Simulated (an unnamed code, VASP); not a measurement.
# Mn3Si: VASP beside the unnamed code

Aim: how closely do two programs agree when they are given the same cell, functional and k mesh? The cell comes out of the VASP series on this material, whose earlier steps may have relaxed, scaled or displaced it; both programs get it as it stands.

Program: the unnamed code. Level of theory: plane waves, with VASP 6.6.1 beside it; relaxation of cell and atoms at LDA. Results are calculated unless marked as measured.

### 1. Set-up

The structure is cubic, space group Fm-3m (No. 225). The conventional cell has a = 5.468 Å, b = 5.468 Å, c = 5.468 Å, α = 90.00°, β = 90.00°, γ = 90.00°. Nearest to Mn lie 4 Si at 2.37 Å and 4 Mn at 2.37 Å. Nearest to Mn lie 8 Mn at 2.37 Å and 6 Si at 2.73 Å. Nearest to Si lie 14 Mn at 2.37 to 2.73 Å. Farther neighbours are not listed.

### 2. The unnamed code: relaxation of cell and atoms, LDA

The unnamed code runs on its default PAW (the set named soft_2) files.

The relaxed volume is the usual yardstick between codes: its relative difference is about their pressure difference at one cell divided by the bulk modulus.

File input.yaml:

```yaml
crystal:
  lattice:
    - [0.0, 2.7339423081, 2.7339423081]
    - [2.7339423081, 0.0, 2.7339423081]
    - [2.7339423081, 2.7339423081, 0.0]
  atoms:
    - { symbol: Mn, position: [0.75, 0.75, 0.75], spin: 4.0 }
    - { symbol: Mn, position: [0.25, 0.25, 0.25], spin: -4.0 }
    - { symbol: Mn, position: [0.5, 0.5, 0.5], spin: 4.0 }
    - { symbol: Si, position: [0.0, 0.0, 0.0] }
hamiltonian:
  xc: lda
  pseudopotentials: { kind: paw }
magnetization:
  spin_polarized: true
kpoints:
  mp_grid: { grid: [12, 12, 12] }
scf:
  occupations: { method: methfessel_paxton, width: 0.15 }
relax:
  f_tol: 0.01
  max_steps: 60
  cell: { stress_tol: 0.05 }
output:
  forces: true
  stress: true
  write_density: true
  write_potential: true
  elf: true
  volumetric_format: npy
```

Launch:

```console
dft run input.yaml --threads 4 --pin off --max-ram 9216MiB --backend cpu --events-out ev --progress --plain --runs-dir out
```

Numbers of over 12 decimals in the logs are rounded to 6 here.

Output:

```text
Engine: dft, aarch64-unknown-linux-gnu
Pseudopotentials: kind: paw
Pseudopotential: Mn, paw, valence charge 15, recommended cutoff 420 eV (normal), Mn.paw
Pseudopotential: Si, paw, valence charge 4, recommended cutoff 420 eV (normal), Si.paw
Functional definition: SPW92
  exchange = slater_x
  correlation = pw_c
Crystal: 4 atoms, lattice volume = 40.869 Å³
Basis set: ecut = 420 eV, 821 PW (Γ)
Bands: 37, of which v1, the nominal top of the filled ones, is band 25 counted from 1 (24 counted from 0)
Symmetry: 24 space group operations
Space group: F-43m (ITA 216), of the structure as read, at distance tolerance 3.4e-5 Å
Magnetic group: BNS 216.74 (UNI 1576), of the structure as read, at distance tolerance 3.4e-5 Å
k-points: 72 of 1728 (time reversal used)
Non-local potential: Mn, projectors of the file, l = 0: 3, l = 1: 2, l = 2: 3, l = 3: 1
Non-local potential: Si, projectors of the file, l = 0: 2, l = 1: 2, l = 2: 2
PAW form: soft (Blöchl's): semilocal exchange-correlation on the pseudo side does not see the compensation charge
PAW frozen core: Mn, regenerated for the run's functional, and the local potential with it (the file was generated under x = pbe(κ = 0.804, μ = 0.219515), c = pbe(β = 0.066725))
PAW frozen core: Si, regenerated for the run's functional, and the local potential with it (the file was generated under x = pbe(κ = 0.804, μ = 0.219515), c = pbe(β = 0.066725))
PAW one-centre angular grid: Mn, 590 points (default); XC on 64 Gauss nodes
PAW one-centre angular grid: Si, 110 points (default); XC on 64 Gauss nodes
Initial density: superposition of atomic densities (chi_scale 0.1, normalization cell)
Starting moments: Σ|m| = 12 μB on 3 of 4 sites
Initial wavefunctions: pseudopotential atomic-orbital guess
Functional: x = slater, c = lda
SCF iter   1: F=—  HF=-12126.493585 eV  |F-HF|=—  |Δ(HF+E_count)|=         —  Δρ=1.21e-1 (↑1.21e-1 ↓1.18e-1)  dr2=4.63e0  dr2_m=3.97e0  M=2.982 μB ∫|m|=8.552 μB  β_m=0.30  ethr=3.10e-3  ⟨swp⟩=5.2  Hψ=19674  notcnv=0  defer=9
Mixer restart at iter 1: flushing history
preconditioner: auto → Kerker (q_TF=auto, 2.812 Å⁻¹)  [metal: Δε(μ)=0.003 eV  Ē_g=9.493 eV  σ=0.150 eV  W_gap=0.01  n_scr=14 (ndim 8)  ℏωp=29.0 eV  f_vac=0.000  D(μ)=4.15/eV (n_scr^D=58)]
spin=Collinear: Kerker preconditioning applied to the charge; magnetization (m = ρ↑ − ρ↓) channel mixes plain (no charge-response kernel on spin).
SCF iter   2: F=—  HF=-12126.364943 eV  |F-HF|=—  |Δ(HF+E_count)|=   1.29e-1  Δρ=7.74e-2 (↑7.60e-2 ↓7.74e-2)  dr2=5.46e-1  dr2_m=2.04e0  M=2.935 μB ∫|m|=8.357 μB  β_m=0.50  ethr=3.10e-3  ⟨swp⟩=3.4  Hψ=10055  notcnv=0  defer=785
SCF iter   3: F=—  HF=-12130.690757 eV  |F-HF|=—  |Δ(HF+E_count)|=    4.33e0  Δρ=5.87e-2 (↑5.65e-2 ↓5.87e-2)  dr2=1.56e-1  dr2_m=1.22e0  M=2.691 μB ∫|m|=7.227 μB  β_m=0.75  ethr=1.12e-3  ⟨swp⟩=2.9  Hψ=7777  notcnv=0  defer=785
SCF iter   4: F=—  HF=-12134.713132 eV  |F-HF|=—  |Δ(HF+E_count)|=         —  Δρ=1.47e-1 (↑1.47e-1 ↓1.26e-1)  dr2=3.65e-1  dr2_m=6.91e0  M=1.400 μB ∫|m|=2.567 μB  β_m=0.75  ethr=3.18e-4  ⟨swp⟩=2.8  Hψ=10060  notcnv=0  defer=795
Mixer restart at iter 4: flushing history
SCF iter   5: F=—  HF=-12134.088080 eV  |F-HF|=—  |Δ(HF+E_count)|=   6.25e-1  Δρ=5.40e-2 (↑5.08e-2 ↓5.40e-2)  dr2=1.19e-1  dr2_m=9.87e-1  M=1.513 μB ∫|m|=2.280 μB  β_m=0.88  ethr=3.18e-4  ⟨swp⟩=3.0  Hψ=10800  notcnv=0  defer=802
SCF iter   6: F=—  HF=-12134.220470 eV  |F-HF|=—  |Δ(HF+E_count)|=   1.32e-1  Δρ=5.92e-2 (↑5.92e-2 ↓1.17e-2)  dr2=9.75e-1  dr2_m=3.80e-1  M=1.223 μB ∫|m|=1.560 μB  β_m=0.67  ethr=2.43e-4  ⟨swp⟩=3.0  Hψ=11691  notcnv=0  defer=797
SCF iter   7: F=—  HF=-12133.944016 eV  |F-HF|=—  |Δ(HF+E_count)|=   2.76e-1  Δρ=4.72e-3 (↑4.23e-3 ↓4.72e-3)  dr2=7.25e-3  dr2_m=4.77e-3  M=1.434 μB ∫|m|=1.903 μB  β_m=0.84  ethr=2.43e-4  ⟨swp⟩=3.0  Hψ=10759  notcnv=0  defer=801
SCF iter   8: F=—  HF=-12133.944658 eV  |F-HF|=—  |Δ(HF+E_count)|=   6.42e-4  Δρ=2.75e-3 (↑2.75e-3 ↓1.37e-3)  dr2=3.07e-3  dr2_m=6.61e-4  M=1.430 μB ∫|m|=1.898 μB  β_m=0.82  ethr=1.48e-5  ⟨swp⟩=2.2  Hψ=9689  notcnv=0  defer=807
SCF iter   9: F=—  HF=-12133.944299 eV  |F-HF|=—  |Δ(HF+E_count)|=   3.58e-4  Δρ=1.73e-3 (↑1.73e-3 ↓7.58e-4)  dr2=2.14e-3  dr2_m=2.00e-4  M=1.436 μB ∫|m|=1.890 μB  β_m=0.91  ethr=6.26e-6  ⟨swp⟩=2.5  Hψ=7757  notcnv=0  defer=802
SCF iter  10: F=—  HF=-12133.944258 eV  |F-HF|=—  |Δ(HF+E_count)|=   4.10e-5  Δρ=4.85e-4 (↑4.85e-4 ↓2.68e-4)  dr2=4.89e-5  dr2_m=3.76e-5  M=1.428 μB ∫|m|=1.878 μB  β_m=0.96  ethr=4.38e-6  ⟨swp⟩=2.2  Hψ=6619  notcnv=0  defer=806
SCF iter  11: F=—  HF=-12133.944264 eV  |F-HF|=—  |Δ(HF+E_count)|=   6.28e-6  Δρ=1.99e-4 (↑1.99e-4 ↓8.68e-5)  dr2=2.66e-5  dr2_m=1.69e-6  M=1.429 μB ∫|m|=1.879 μB  β_m=0.98  ethr=9.99e-8  ⟨swp⟩=2.0  Hψ=7379  notcnv=0  defer=806
SCF iter  12: F=—  HF=-12133.915099 eV  |F-HF|=—  |Δ(HF+E_count)|=         —  Δρ=8.54e-4 (↑8.54e-4 ↓8.07e-4)  dr2=8.28e-4  dr2_m=6.37e-5  M=1.421 μB ∫|m|=1.886 μB  β_m=0.98  ethr=5.42e-8  ⟨swp⟩=2.3  Hψ=7025  notcnv=0  defer=804
Mixer restart at iter 12: flushing history
iteration 12: the input's own smearing fills from here on; a Gaussian of 0.15 eV has filled iterations ahead of it
[...]
SCF iter  24: F=-12133.915102 eV  HF=-12133.915102 eV  |F-HF|=8.14e-8  |Δ(HF+E_count)|=   1.27e-8  S|Δr|=    0.00e0  Δρ=8.10e-6 (↑8.10e-6 ↓6.15e-6)  dr2=8.60e-8  dr2_m=1.81e-9  M=1.396 μB ∫|m|=1.944 μB  ethr=2.04e-10  ⟨swp⟩=6.1  Hψ=26611  notcnv=0
SCF 1 converged in 24 iterations: F = -12133.915102 eV  dr2 = 8.60e-8
  greatest PAW one-centre occupation: 1.001 electrons in one spin orbital (limit 2), on the Mn atom at site 2 (counted from 0), in its partial waves of l = 1
relax step   1: F+E_penalty+E_count = -12133.91510161 eV  Δ(F+E_penalty+E_count) = +0.000e0 eV  max|allowed force component| = 9.020e-17 eV/Å  Δτ_max = 0.0000 Å  P = +3.744 GPa  Ω = 40.869 Å³  (24 SCF iters, dr2 threshold 1.00e-7 eV, accepted)
[...]
relax step   2: F+E_penalty+E_count = -12133.92017661 eV  Δ(F+E_penalty+E_count) = -5.075e-3 eV  max|allowed force component| = 7.864e-17 eV/Å  Δτ_max = 0.0000 Å  P = +1.646 GPa  Ω = 41.182 Å³  energy of the carried Pulay correction = -1.617e-4 eV  (16 SCF iters, dr2 threshold 4.00e-7 eV, accepted)
[...]
relax step   3: F+E_penalty+E_count = -12133.92135528 eV  Δ(F+E_penalty+E_count) = -1.179e-3 eV  max|allowed force component| = 1.110e-16 eV/Å  Δτ_max = 0.0000 Å  P = +0.050 GPa  Ω = 41.430 Å³  energy of the carried Pulay correction = -2.894e-4 eV  (15 SCF iters, dr2 threshold 4.00e-7 eV, accepted)
[...]
relax step   4: F+E_penalty+E_count = -12133.92164873 eV  Δ(F+E_penalty+E_count) = -2.934e-4 eV  max|allowed force component| = 1.064e-16 eV/Å  Δτ_max = 0.0000 Å  P = +0.065 GPa  Ω = 41.430 Å³  stress off target by 6.47e-2 GPa  SCF on the basis re-selected at this cell (its energy is not comparable with the rows above)  (14 SCF iters)
[...]
relax step   5: F+E_penalty+E_count = -12133.92164564 eV  Δ(F+E_penalty+E_count) = +3.083e-6 eV  max|allowed force component| = 1.041e-16 eV/Å  Δτ_max = 0.0000 Å  P = +0.001 GPa  Ω = 41.440 Å³  energy of the carried Pulay correction = -5.162e-6 eV  (10 SCF iters, dr2 threshold 1.05e-8 eV, accepted)
[...]
relax step   6: F+E_penalty+E_count = -12133.92165190 eV  Δ(F+E_penalty+E_count) = -6.255e-6 eV  max|allowed force component| = 1.041e-16 eV/Å  Δτ_max = 0.0000 Å  P = +0.001 GPa  Ω = 41.440 Å³  stress off target by 1.15e-3 GPa  SCF on the basis re-selected at this cell (its energy is not comparable with the rows above)  (10 SCF iters)
basis re-selected at this cell: Δ(F+E_penalty+E_count) = -6.255e-6 eV, ΔP = +0.000 GPa vs the last step (what re-selecting the basis moved, of the pressure what is left beyond the Pulay correction that the steps carried, after the strain that the cell walked since its last selection, with what the two solves' SCF thresholds leave and, on support functions, any second-order correction that the steps lacked; it is no m [...]
SCF converged after 10 iterations
Stability not checked: this state was not tested for a lower state beside it, because cold or Methfessel-Paxton smearing, or corrected tetrahedra, fill the levels in a way that the test cannot read (fill_not_monotonic; see scf.lower_state_search)
Magnetization: 1.3267 μB (25.1633 up, 23.8367 down)
Absolute magnetization: 2.1972 μB (∫|ρ↑−ρ↓|, with the PAW one-centre terms)
Spin contamination: 0.3363 ħ² per cell (⟨S²⟩ above its minimum at these occupations)
Per-site moments (μB) at R_I (Å): [(-0.199782, 0.981188), (-0.199780, 0.981188), (1.647708, 0.981188), (0.019105, 0.981188)]
Free energy (F): -12133.921652 eV
Harris-Foulkes:  -12133.921652 eV  (|F-HF|=9.09e-12)
Internal energy: -12133.916502 eV  (E = F + TS)
E sigma→0 (E₀):  -12133.920364 eV
Entropy (-TS):   -0.005150 eV (-1.288 meV/atom)
Fermi energy:    19.419983 eV
--- Per-component energies (eV) ---
  E_band       = -452.265991
  E_kinetic    = 982.318611
  E_local      = -5386.893434  (includes V_loc(G=0)·N_el)
  E_nonlocal   = 753.499458
  E_hartree    = 2293.963305
  E_xc         = -405.596494
  E_vxc        = -498.819853  (∫ρ·V_xc dr)
  E_paw        = -4207.700927  (= ΣΔE_a)
  E_vpaw       = -890.297310  (= ΣTr[D̂ρ^β])
  E_aug_tail   = -0.000026  (compensation charges beyond the density's cutoff)
  E_ewald      = -6164.743185
  E_core_change = 1.236190  (= ΣΔE_core)
  E_smearing   = -0.005150  (= −TS)
  E_closure    = -0.000000  (closes the sum)
  Σ components = -12133.921652   (vs F -12133.921652, Δ=0.00e0)
--- Forces (eV/Å), atoms counted from 1 ---
  atom   1  Mn    -0.00000000     0.00000000     0.00000000
  atom   2  Mn     0.00000000    -0.00000000    -0.00000000
  atom   3  Mn     0.00000000    -0.00000000     0.00000000
  atom   4  Si    -0.00000000    -0.00000000     0.00000000
  max |Σ_I F_I| component: 9.25e-18 eV/Å
--- Stress (GPa, compression-positive) ---
        0.001145       0.000000       0.000000
        0.000000       0.001145       0.000000
        0.000000       0.000000       0.001145
  P = ⅓ Tr σ = 0.0011 GPa (0.011 kbar)
--- Band table (eV; the first three rows and the last of 144) ---
  k-point 0 ↑: bands = [... 21 lower, 19.5668, 19.5668, 19.9620, 19.9620, 19.9620, 20.7278, 20.7278, 24.1139, ... 8 higher]
  k-point 1 ↑: bands = [... 21 lower, 19.5477, 19.5477, 19.8075, 19.8683, 19.8683, 20.7201, 20.7201, 23.9716, ... 8 higher]
  k-point 2 ↑: bands = [... 21 lower, 19.4582, 19.4582, 19.4950, 19.6716, 19.6716, 20.6642, 20.6642, 23.4775, ... 8 higher]
  k-point 71 ↓: bands = [... 21 lower, 17.9845, 18.6998, 19.0061, 20.2949, 20.3152, 20.3152, 20.3908, 21.0173, ... 8 higher]
--- Relaxed structure (4 steps of the walk, 4 accepted, 2 SCFs on fresh bases) ---
  F+E_penalty+E_count = -12133.92165190 eV   max|allowed force component| = 1.041e-16 eV/Å   (the final SCF, on the basis selected at the relaxed cell)
  cell:  # Å, volume = 41.4402 Å³
    - [0, 2.746613, 2.746613]
    - [2.746613, 0, 2.746613]
    - [2.746613, 2.746613, 0]
  atoms:
    - { symbol: Mn, position: [0.75, 0.75, 0.75] }
    - { symbol: Mn, position: [0.250000, 0.250000, 0.250000] }
    - { symbol: Mn, position: [0.500000, 0.500000, 0.500000] }
    - { symbol: Si, position: [0, 0, 0] }
```

Elapsed: 50 s, on 4 threads of Arm Neoverse V2, shared host; peak memory 0.56 GiB; 3.1 min of CPU time.

(Part 1 of 2 ends here.)

[Lines on the potential files, build, host, timing and source positions are cut from VASP's logs without a mark.]

[Logs are printed without paths, hosts, clocks, repeated set-up lines and the standing remarks that a program may print on its own settings, such as how far it seeks lower states.]

[Hosts, paths, dates, database ids (printed as entryN), source tags and the programs' standing remarks are cut or masked in the printed files.]
